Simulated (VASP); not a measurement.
Set up this calculation in VASP 6.6.1, as the native input.

```yaml
Task: single point
Functional: PBE
Potentials_or_basis: VASP PAW PBE potentials, release 64 (Ca_sv, Ga_d, Si, H)
Cutoff: 520 eV
k_mesh: 6 × 6 × 4
Occupations: gaussian, width 0.1 eV
Spin: no spin polarisation
Dipole_correction: no
Further_INCAR_settings: ALGO = Normal; EDIFF = 1e-06; NBANDS = 22
```

The structure of CaGaSiH lies in POSCAR:

```
CaGaSiH
1.0
    4.0911015028      0.0000000000      0.0000000000
   -2.0455507514      3.5429978309      0.0000000000
    0.0000000000      0.0000000000      4.7628000000
Ca Ga Si H
1 1 1 1
Direct
    0.3333333333      0.6666666667      0.0000000000
    0.0000000000      0.0000000000      0.5568000000
    0.6666666667      0.3333333333      0.4337000000
    0.0000000000      0.0000000000      0.9250000000
```

The input as run:

INCAR

```
PREC = Accurate
ENCUT = 520
EDIFF = 1E-6
ISMEAR = 0
SIGMA = 0.1
LREAL = False
LASPH = True
NELM = 60
ALGO = Normal
ISIF = 2
LWAVE = False
LCHARG = False
GGA = PE
NBANDS = 22
```

KPOINTS

```
regular mesh
0
Gamma
  6 6 4
```

Potentials or basis: VASP PAW PBE potentials, release 64 (Ca_sv, Ga_d, Si, H).

Launch:

```console
$ cat potpaw_PBE.64/Ca_sv/POTCAR potpaw_PBE.64/Ga_d/POTCAR potpaw_PBE.64/Si/POTCAR potpaw_PBE.64/H/POTCAR > POTCAR
$ mpirun -np 1 vasp_std > vasp.out
```

It gave:

```json
{
 "Pressure": "0.1 GPa",
 "Largest force": "0.036 eV/Å",
 "Band gap on the k mesh": "0.26 eV, indirect (least direct gap 1.32 eV)"
}
```

Run time: 18 s on 1 thread of Intel(R) Xeon(R) 6975P-C (Granite Rapids), with other jobs on the host, peak memory 0.2 GiB.
